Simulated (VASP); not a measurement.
# A VASP study of MnSb (PBE + U): structure first, properties next, part 8 of 13

What structure does MnSb take at this level, and what are its properties? The start is a cell from a database of measured crystal structures.

VASP 6.6.1, plane waves and PAW; the level of theory is named at each step.

Still holding for the runs below: The magnetic order is the lowest of the few collinear ones that converged above; longer or canted patterns were not tried. The k-mesh is coarse for a metal. A U on the itinerant d states of such a compound is hard to justify; it moves the bands at the Fermi level and favours large moments.

So far, pressure (GPa): step 2 (magnetic order: ferromagnetic) 7.32; step 5 (magnetic order: antiferromagnetic, q = (1/2, 1/2, 1/2)) 7.32; step 6 (magnetic order: antiferromagnetic, q = (1/2, 1/2, 0)) 7.23; step 8 (relaxing cell and atoms (PBE + U)) -0.0528; step 9 (second relaxation) 0.0232.

The database entry behind the starting cell differs from later determinations by our own check (a about 0.5 % long), so it need not match the best structure at ambient conditions.

**10. Single point with fields (PBE + U)**

Level of this step: PBE, DFT+U (Mn d 4 eV), spin-polarised from a ferromagnetic start; plane waves and PAW (Mn_pv, Sb) (VASP).

The relaxed cell gets a fresh self-consistent run, on a basis set for its own volume, to fix the density and to check the remaining stress.

Input file INCAR:

```
SYSTEM = MnSb
PREC = Accurate
ENCUT = 400
EDIFF = 1E-06
NELM = 100
ISMEAR = 0
SIGMA = 0.05
LREAL = .FALSE.
ALGO = Normal
GGA = PE
NBANDS = 31
ISPIN = 2
MAGMOM = 4.21 4.21 -0.19 -0.19
LDAU = .TRUE.
LDAUTYPE = 2
LDAUL = 2 -1
LDAUU = 4 0
LDAUJ = 0 0
LDAUPRINT = 1
LASPH = .TRUE.
LMAXMIX = 4
LORBIT = 11
LWAVE = .FALSE.
LCHARG = .TRUE.
ISIF = 2
LELF = .TRUE.
LVHAR = .TRUE.
```

Input file POSCAR:

```
MnSb
1.0
    4.2740251999      0.0000000000      0.0000000000
   -2.1370125999      3.7014143995      0.0000000000
    0.0000000000      0.0000000000      6.0776023387
Mn Sb
2 2
Direct
    0.0000000000      0.0000000000      0.0000000000
    0.0000000000      0.0000000000      0.5000000000
    0.3333333333      0.6666666667      0.2500000000
    0.6666666667      0.3333333333      0.7500000000
```

Input file KPOINTS:

```
Automatic mesh
0
Gamma
6 6 4
0 0 0
```

PAW data sets: Mn_pv and Sb (PBE family, release 64).

Launch:

```
$ mpirun -np 8 vasp_std
```

The program printed:

```text
[banner, memory and clock lines left out]
running    8 mpi-ranks, on    1 nodes
 distrk:  each k-point on    8 cores,    1 groups
 distr:  one band on    1 cores,    8 groups

 POSCAR found type information on POSCAR MnSb
 POSCAR found :  2 types and       4 ions
 [... a notice as in an earlier step ...]

 LDA part: xc-table for (Slater+PW92), standard interpolation
|                                                                             |
|           W    W    AA    RRRRR   N    N  II  N    N   GGGG   !!!           |
|           W    W   A  A   R    R  NN   N  II  NN   N  G    G  !!!           |
|           W    W  A    A  R    R  N N  N  II  N N  N  G       !!!           |
|           W WW W  AAAAAA  RRRRR   N  N N  II  N  N N  G  GGG   !            |
|           WW  WW  A    A  R   R   N   NN  II  N   NN  G    G                |
|           W    W  A    A  R    R  N    N  II  N    N   GGGG   !!!           |
|                                                                             |
|     The number of bands has been changed from the values supplied in        |
|     The orbitals not found in the WAVECAR file will be initialized with     |
|     random numbers, which is usually adequate. For correlated               |
|     calculations, however, you should redo the groundstate calculation.     |
|     I found NBANDS = 31. Now, NBANDS = 32.                                  |
|                                                                             |

 POSCAR, INCAR and KPOINTS ok, starting setup
 FFT: planning ... GRIDC
 FFT: planning ... GRID_SOFT
 FFT: planning ... GRID
 WAVECAR not read
 entering main loop
       N       E                     dE             d eps       ncg     rms          rms(c)
DAV:   1     0.272814655471E+03    0.27281E+03   -0.16389E+04  3048   0.897E+02
DAV:   2    -0.824432530200E+01   -0.28106E+03   -0.26873E+03  2896   0.285E+02
DAV:   3    -0.214813991763E+02   -0.13237E+02   -0.13050E+02  3240   0.713E+01
DAV:   4    -0.216902786487E+02   -0.20888E+00   -0.20877E+00  2896   0.897E+00
DAV:   5    -0.216956677195E+02   -0.53891E-02   -0.53890E-02  3184   0.154E+00    0.124E+01
DAV:   6    -0.223781946197E+02   -0.68253E+00   -0.16297E+01  2920   0.405E+01    0.174E+01
DAV:   7    -0.224656721650E+02   -0.87478E-01   -0.22922E+00  2824   0.145E+01    0.686E+00
DAV:   8    -0.224501910597E+02    0.15481E-01   -0.22903E-01  3104   0.421E+00    0.371E+00
DAV:   9    -0.224460642118E+02    0.41268E-02   -0.59963E-02  2952   0.195E+00    0.997E-01
DAV:  10    -0.224512673027E+02   -0.52031E-02   -0.11718E-02  3032   0.106E+00    0.336E-01
DAV:  11    -0.224517854714E+02   -0.51817E-03   -0.19250E-03  3056   0.266E-01    0.157E-01
DAV:  12    -0.224518341689E+02   -0.48698E-04   -0.31748E-04  2896   0.166E-01    0.901E-02
DAV:  13    -0.224518890870E+02   -0.54918E-04   -0.63415E-05  3000   0.625E-02    0.266E-02
DAV:  14    -0.224518921954E+02   -0.31084E-05   -0.11999E-05  3056   0.235E-02    0.945E-03
DAV:  15    -0.224518924329E+02   -0.23755E-06   -0.16413E-06  2096   0.104E-02
   1 F= -.22451892E+02 E0= -.22451204E+02  d E =-.137757E-02  mag=     8.2869
```

It took 14 s on 8 MPI ranks of Intel Xeon 6975P-C (Granite Rapids), shared host; peak memory 1 GiB; 1.8 min of CPU time.

From OUTCAR (step 10):

```text
   k-points           NKPTS =     21   k-points in BZ     NKDIM =     21   number of bands    NBANDS=     32

   ENCUT  =  400.0 eV  29.40 Ry    5.42 a.u.   6.97  6.97  9.91*2*pi/ulx,y,z

   NELECT =      36.0000    total number of electrons

atom =   1  type =  1  l = 2

 onsite density matrix

spin component  1

  0.9168 -0.0000 -0.0000  0.0088  0.0000
 -0.0000  0.9142 -0.0000  0.0000  0.0088
 -0.0000 -0.0000  0.9175 -0.0000 -0.0000
  0.0088  0.0000 -0.0000  0.9142  0.0000
  0.0000  0.0088 -0.0000  0.0000  0.9168

spin component  2

  0.0585  0.0000 -0.0000 -0.0518 -0.0000
  0.0000  0.0875  0.0000  0.0000 -0.0518
 -0.0000  0.0000  0.0340  0.0000 -0.0000
 -0.0518  0.0000  0.0000  0.0875 -0.0000
 -0.0000 -0.0518 -0.0000 -0.0000  0.0585

 occupancies and eigenvectors

  o =  0.0192  v =  0.0000  0.0000  0.0000  0.0000  0.0000  0.4000 -0.5226  0.0000  0.3033 -0.6891      0.0000  0.0000  0.0000  0.0000  0.0000  0.0000  0.0000  0.0000  0.0000  0.0000
  o =  0.0192  v =  0.0000  0.0000  0.0000  0.0000  0.0000  0.6891  0.3033  0.0000  0.5226  0.4000      0.0000  0.0000  0.0000  0.0000  0.0000  0.0000  0.0000  0.0000  0.0000  0.0000
  o =  0.0340  v =  0.0000  0.0000  0.0000  0.0000  0.0000  0.0000  0.0000 -1.0000  0.0000  0.0000      0.0000  0.0000  0.0000  0.0000  0.0000  0.0000  0.0000  0.0000  0.0000  0.0000
  o =  0.1268  v =  0.0000  0.0000  0.0000  0.0000  0.0000  0.3043  0.6884 -0.0000 -0.4013 -0.5220      0.0000  0.0000  0.0000  0.0000  0.0000  0.0000  0.0000  0.0000  0.0000  0.0000
  o =  0.1268  v =  0.0000  0.0000  0.0000  0.0000  0.0000 -0.5220  0.4013  0.0000  0.6884 -0.3043      0.0000  0.0000  0.0000  0.0000  0.0000  0.0000  0.0000  0.0000  0.0000  0.0000
  o =  0.9066  v = -0.3291 -0.6542 -0.0000  0.3817  0.5640  0.0000  0.0000  0.0000  0.0000  0.0000      0.0000  0.0000  0.0000  0.0000  0.0000  0.0000  0.0000  0.0000  0.0000  0.0000
  o =  0.9066  v =  0.5640 -0.3817  0.0000 -0.6542  0.3291  0.0000  0.0000  0.0000  0.0000  0.0000      0.0000  0.0000  0.0000  0.0000  0.0000  0.0000  0.0000  0.0000  0.0000  0.0000
  o =  0.9175  v =  0.0000  0.0000  1.0000  0.0000  0.0000  0.0000  0.0000  0.0000  0.0000  0.0000      0.0000  0.0000  0.0000  0.0000  0.0000  0.0000  0.0000  0.0000  0.0000  0.0000
  o =  0.9244  v = -0.3817  0.5640  0.0000 -0.3291  0.6542  0.0000  0.0000  0.0000  0.0000  0.0000      0.0000  0.0000  0.0000  0.0000  0.0000  0.0000  0.0000  0.0000  0.0000  0.0000
  o =  0.9244  v =  0.6542  0.3291 -0.0000  0.5640  0.3817  0.0000  0.0000  0.0000  0.0000  0.0000      0.0000  0.0000  0.0000  0.0000  0.0000  0.0000  0.0000  0.0000  0.0000  0.0000

atom =   2  type =  1  l = 2

 onsite density matrix

spin component  1

  0.9168  0.0000 -0.0000 -0.0088  0.0000
  0.0000  0.9142  0.0000  0.0000 -0.0088
 -0.0000  0.0000  0.9175  0.0000 -0.0000
 -0.0088  0.0000  0.0000  0.9142 -0.0000
  0.0000 -0.0088 -0.0000 -0.0000  0.9168

spin component  2

  0.0585 -0.0000 -0.0000  0.0518 -0.0000
 -0.0000  0.0875 -0.0000  0.0000  0.0518
 -0.0000 -0.0000  0.0340 -0.0000 -0.0000
  0.0518  0.0000 -0.0000  0.0875  0.0000
 -0.0000  0.0518 -0.0000  0.0000  0.0585

 occupancies and eigenvectors

  o =  0.0192  v =  0.0000  0.0000  0.0000  0.0000  0.0000  0.4003  0.5225  0.0000 -0.3035 -0.6890      0.0000  0.0000  0.0000  0.0000  0.0000  0.0000  0.0000  0.0000  0.0000  0.0000
  o =  0.0192  v =  0.0000  0.0000  0.0000  0.0000  0.0000  0.6890 -0.3035  0.0000 -0.5225  0.4003      0.0000  0.0000  0.0000  0.0000  0.0000  0.0000  0.0000  0.0000  0.0000  0.0000
  o =  0.0340  v =  0.0000  0.0000  0.0000  0.0000  0.0000  0.0000 -0.0000 -1.0000 -0.0000  0.0000      0.0000  0.0000  0.0000  0.0000  0.0000  0.0000  0.0000  0.0000  0.0000  0.0000
  o =  0.1268  v =  0.0000  0.0000  0.0000  0.0000  0.0000  0.3044 -0.6883 -0.0000  0.4014 -0.5220      0.0000  0.0000  0.0000  0.0000  0.0000  0.0000  0.0000  0.0000  0.0000  0.0000
  o =  0.1268  v =  0.0000  0.0000  0.0000  0.0000  0.0000 -0.5220 -0.4014  0.0000 -0.6883 -0.3044      0.0000  0.0000  0.0000  0.0000  0.0000  0.0000  0.0000  0.0000  0.0000  0.0000
  o =  0.9066  v = -0.3291  0.6542 -0.0000 -0.3817  0.5640  0.0000  0.0000  0.0000  0.0000  0.0000      0.0000  0.0000  0.0000  0.0000  0.0000  0.0000  0.0000  0.0000  0.0000  0.0000
  o =  0.9066  v =  0.5640  0.3817  0.0000  0.6542  0.3291  0.0000  0.0000  0.0000  0.0000  0.0000      0.0000  0.0000  0.0000  0.0000  0.0000  0.0000  0.0000  0.0000  0.0000  0.0000
  o =  0.9175  v =  0.0000 -0.0000  1.0000 -0.0000  0.0000  0.0000  0.0000  0.0000  0.0000  0.0000      0.0000  0.0000  0.0000  0.0000  0.0000  0.0000  0.0000  0.0000  0.0000  0.0000
  o =  0.9244  v = -0.3817 -0.5640  0.0000  0.3290  0.6542  0.0000  0.0000  0.0000  0.0000  0.0000      0.0000  0.0000  0.0000  0.0000  0.0000  0.0000  0.0000  0.0000  0.0000  0.0000
  o =  0.9244  v =  0.6542 -0.3290 -0.0000 -0.5640  0.3817  0.0000  0.0000  0.0000  0.0000  0.0000      0.0000  0.0000  0.0000  0.0000  0.0000  0.0000  0.0000  0.0000  0.0000  0.0000

 E-fermi :   6.5277

 spin component 1
 k-point     1 :       0.0000    0.0000    0.0000
  band No.  band energies     occupation
    ...
     15       1.7954      1.00000
     16       1.7954      1.00000
     17       2.1657      1.00000
     18       2.1657      1.00000
     19       3.5495      1.00000
     20       7.0207      0.00000
     21       7.0208      0.00000
     22       7.9377      0.00000
     23       7.9377      0.00000
     24       8.8724      0.00000
    ...

 k-point     2 :       0.1667    0.0000    0.0000
  band No.  band energies     occupation
    ...
     17       2.1386      1.00000
     18       2.1642      1.00000
     19       3.5785      1.00000
     20       4.9800      1.00000
     21       6.1095      1.00000
     22       6.7371      0.00000
     23       8.4467      0.00000
     24       8.5967      0.00000
     25      10.4216      0.00000
     26      10.7983      0.00000
    ...

  Total        0.0140572      0.0140572      0.0075413      0.0000000      0.0000000      0.0000000
  in kB        0.2342460      0.2342460      0.1256661      0.0000000      0.0000000      0.0000000
  external PRESSURE =       0.1980527 kB  Pullay stress =       0.0000000 kB

 POSITION                                       TOTAL-FORCE (eV/Angst)
 -----------------------------------------------------------------------------------
      0.00000      0.00000      0.00000        -0.000000      0.000000      0.000000
      0.00000      0.00000      3.03880        -0.000000      0.000000      0.000000
     -0.00000      2.46761      1.51940        -0.000000     -0.000000      0.000000
      2.13701      1.23380      4.55820         0.000000     -0.000000     -0.000000
 -----------------------------------------------------------------------------------
    total drift:                               -0.000000      0.000000     -0.000000

  FREE ENERGIE OF THE ION-ELECTRON SYSTEM (eV)
  ---------------------------------------------------
  free  energy   TOTEN  =       -22.4518924329 eV

  energy  without entropy=      -22.4505148595  energy(sigma->0) =      -22.45120365

[... 7 parts as in an earlier step ...]

[... 14 further parts left out ...]
```

With spin, VASP writes an ELF for each channel.

Numbers from this step:

```yaml
scf_cycles: 15
bands: 32
pressure: 0.01981 GPa
```

Valence electrons inside each PAW sphere by angular momentum. Sphere charges, by row:

```tsv
atom	s (e)	p (e)	d (e)	tot (e)
Mn1	0.272	6.195	4.888	11.36
Mn2	0.272	6.195	4.888	11.36
Sb3	1.156	1.277	0.025	2.458
Sb4	1.156	1.277	0.025	2.458
```

Spin density in the ac plane at fractional y = 0.000, with atoms of Mn within 0.2 Å of it.

Ten even steps from '0' (0.0 e/Å³) to '9' (6.3 e/Å³), each cell a mean:
```
74100000000025
21000000000002
00000000000000
00000000000000
00000000000000
00000000000000
00000000000000
21000000000002
85100000000026
95100000000027
53000000000013
10000000000000
00000000000000
00000000000000
00000000000000
00000000000000
10000000000001
53000000000014
96100000000027
```
Columns run along a (4.3 Å), rows up along c (6.1 Å). Atoms in or near the plane, at fractional coordinates: Mn at (0.00, 0.00), Mn at (0.00, 0.50).

Valence density in the ac plane at fractional y = 0.000, with atoms of Mn within 0.2 Å of it. It is the smooth field of the valence electrons, not physical close to the nuclei.

Ten steps, logarithmic in the rise over the least value, from '_' (0 e/Å³) to '@' (16 e/Å³), each cell a mean:
```
@@%%++::______________::**%%
##**--..______________..==**
--::..__________________..::
____________......__________
__________........__________
..__________......__________
--::..________________..::--
##**--..______________..==**
@@%%++::____________..--##@@
@@%%++::____________..--##@@
%%##==..______________::**%%
++--::..______________..::==
....____________________....
__________........__________
____________......__________
....____________________....
++==::..______________..--++
%%##==..______________::**%%
@@@@**::____________..--##@@
```
Columns run along a (4.3 Å), rows up along c (6.1 Å). Atoms in or near the plane, at fractional coordinates: Mn at (0.00, 0.00), Mn at (0.00, 0.50).

ELF of down spins in the ac plane at fractional y = 0.000, with atoms of Mn within 0.2 Å of it. It is the smooth field of the valence electrons, not physical close to the nuclei.

Values, 19 rows by 14 columns, each cell a mean:
```
0.09 0.27 0.27 0.07 0.18 0.31 0.33 0.33 0.33 0.27 0.12 0.10 0.34 0.19
0.31 0.30 0.13 0.15 0.39 0.50 0.51 0.51 0.51 0.48 0.31 0.10 0.20 0.31
0.09 0.07 0.14 0.41 0.62 0.66 0.66 0.65 0.66 0.66 0.56 0.30 0.09 0.08
0.11 0.19 0.40 0.61 0.71 0.72 0.71 0.71 0.72 0.72 0.68 0.55 0.30 0.15
0.21 0.29 0.49 0.64 0.72 0.73 0.72 0.72 0.73 0.74 0.70 0.60 0.40 0.25
0.09 0.16 0.37 0.59 0.70 0.72 0.71 0.70 0.71 0.72 0.67 0.53 0.27 0.12
0.12 0.09 0.13 0.38 0.59 0.65 0.64 0.64 0.65 0.64 0.54 0.27 0.09 0.10
0.32 0.32 0.14 0.14 0.37 0.49 0.50 0.50 0.50 0.47 0.29 0.09 0.22 0.33
0.05 0.23 0.29 0.07 0.15 0.28 0.30 0.31 0.30 0.25 0.10 0.10 0.34 0.15
0.02 0.19 0.30 0.07 0.13 0.25 0.28 0.28 0.27 0.22 0.08 0.11 0.33 0.10
0.23 0.34 0.21 0.09 0.26 0.39 0.41 0.41 0.41 0.36 0.18 0.08 0.31 0.31
0.22 0.16 0.09 0.28 0.53 0.60 0.60 0.60 0.61 0.59 0.46 0.18 0.10 0.19
0.06 0.09 0.26 0.53 0.67 0.70 0.69 0.68 0.70 0.70 0.64 0.44 0.18 0.07
0.18 0.27 0.47 0.64 0.72 0.73 0.72 0.71 0.72 0.73 0.70 0.59 0.38 0.23
0.16 0.24 0.45 0.63 0.72 0.73 0.72 0.71 0.72 0.73 0.69 0.58 0.36 0.20
0.05 0.08 0.24 0.51 0.67 0.70 0.69 0.68 0.69 0.69 0.63 0.42 0.16 0.07
0.26 0.20 0.09 0.23 0.49 0.58 0.58 0.57 0.58 0.56 0.41 0.14 0.12 0.23
0.20 0.32 0.22 0.08 0.24 0.37 0.39 0.39 0.39 0.34 0.17 0.09 0.31 0.28
0.01 0.17 0.30 0.07 0.12 0.24 0.27 0.27 0.26 0.21 0.08 0.12 0.33 0.09
```
Columns run along a (4.3 Å), rows up along c (6.1 Å). Atoms in or near the plane, at fractional coordinates: Mn at (0.00, 0.00), Mn at (0.00, 0.50).

In this run the pressure is 0.02 GPa, small enough to go on.

(Continued in part 9 of 13.)

[Lines on the potential files, build, host, timing and source positions are cut from VASP's logs without a mark.]

[Logs are printed without paths, hosts, clocks, repeated set-up lines and the standing remarks that a program may print on its own settings, such as how far it seeks lower states.]

[Hosts, paths, dates, database ids (printed as entryN), source tags and the programs' standing remarks are cut or masked in the printed files.]

[A measured line is paired with the nearest computed mode of its activity, which favours agreement.]

[In band tables of VASP the shares of atoms and orbitals are scaled to a sum of 1 inside the atoms' spheres.]
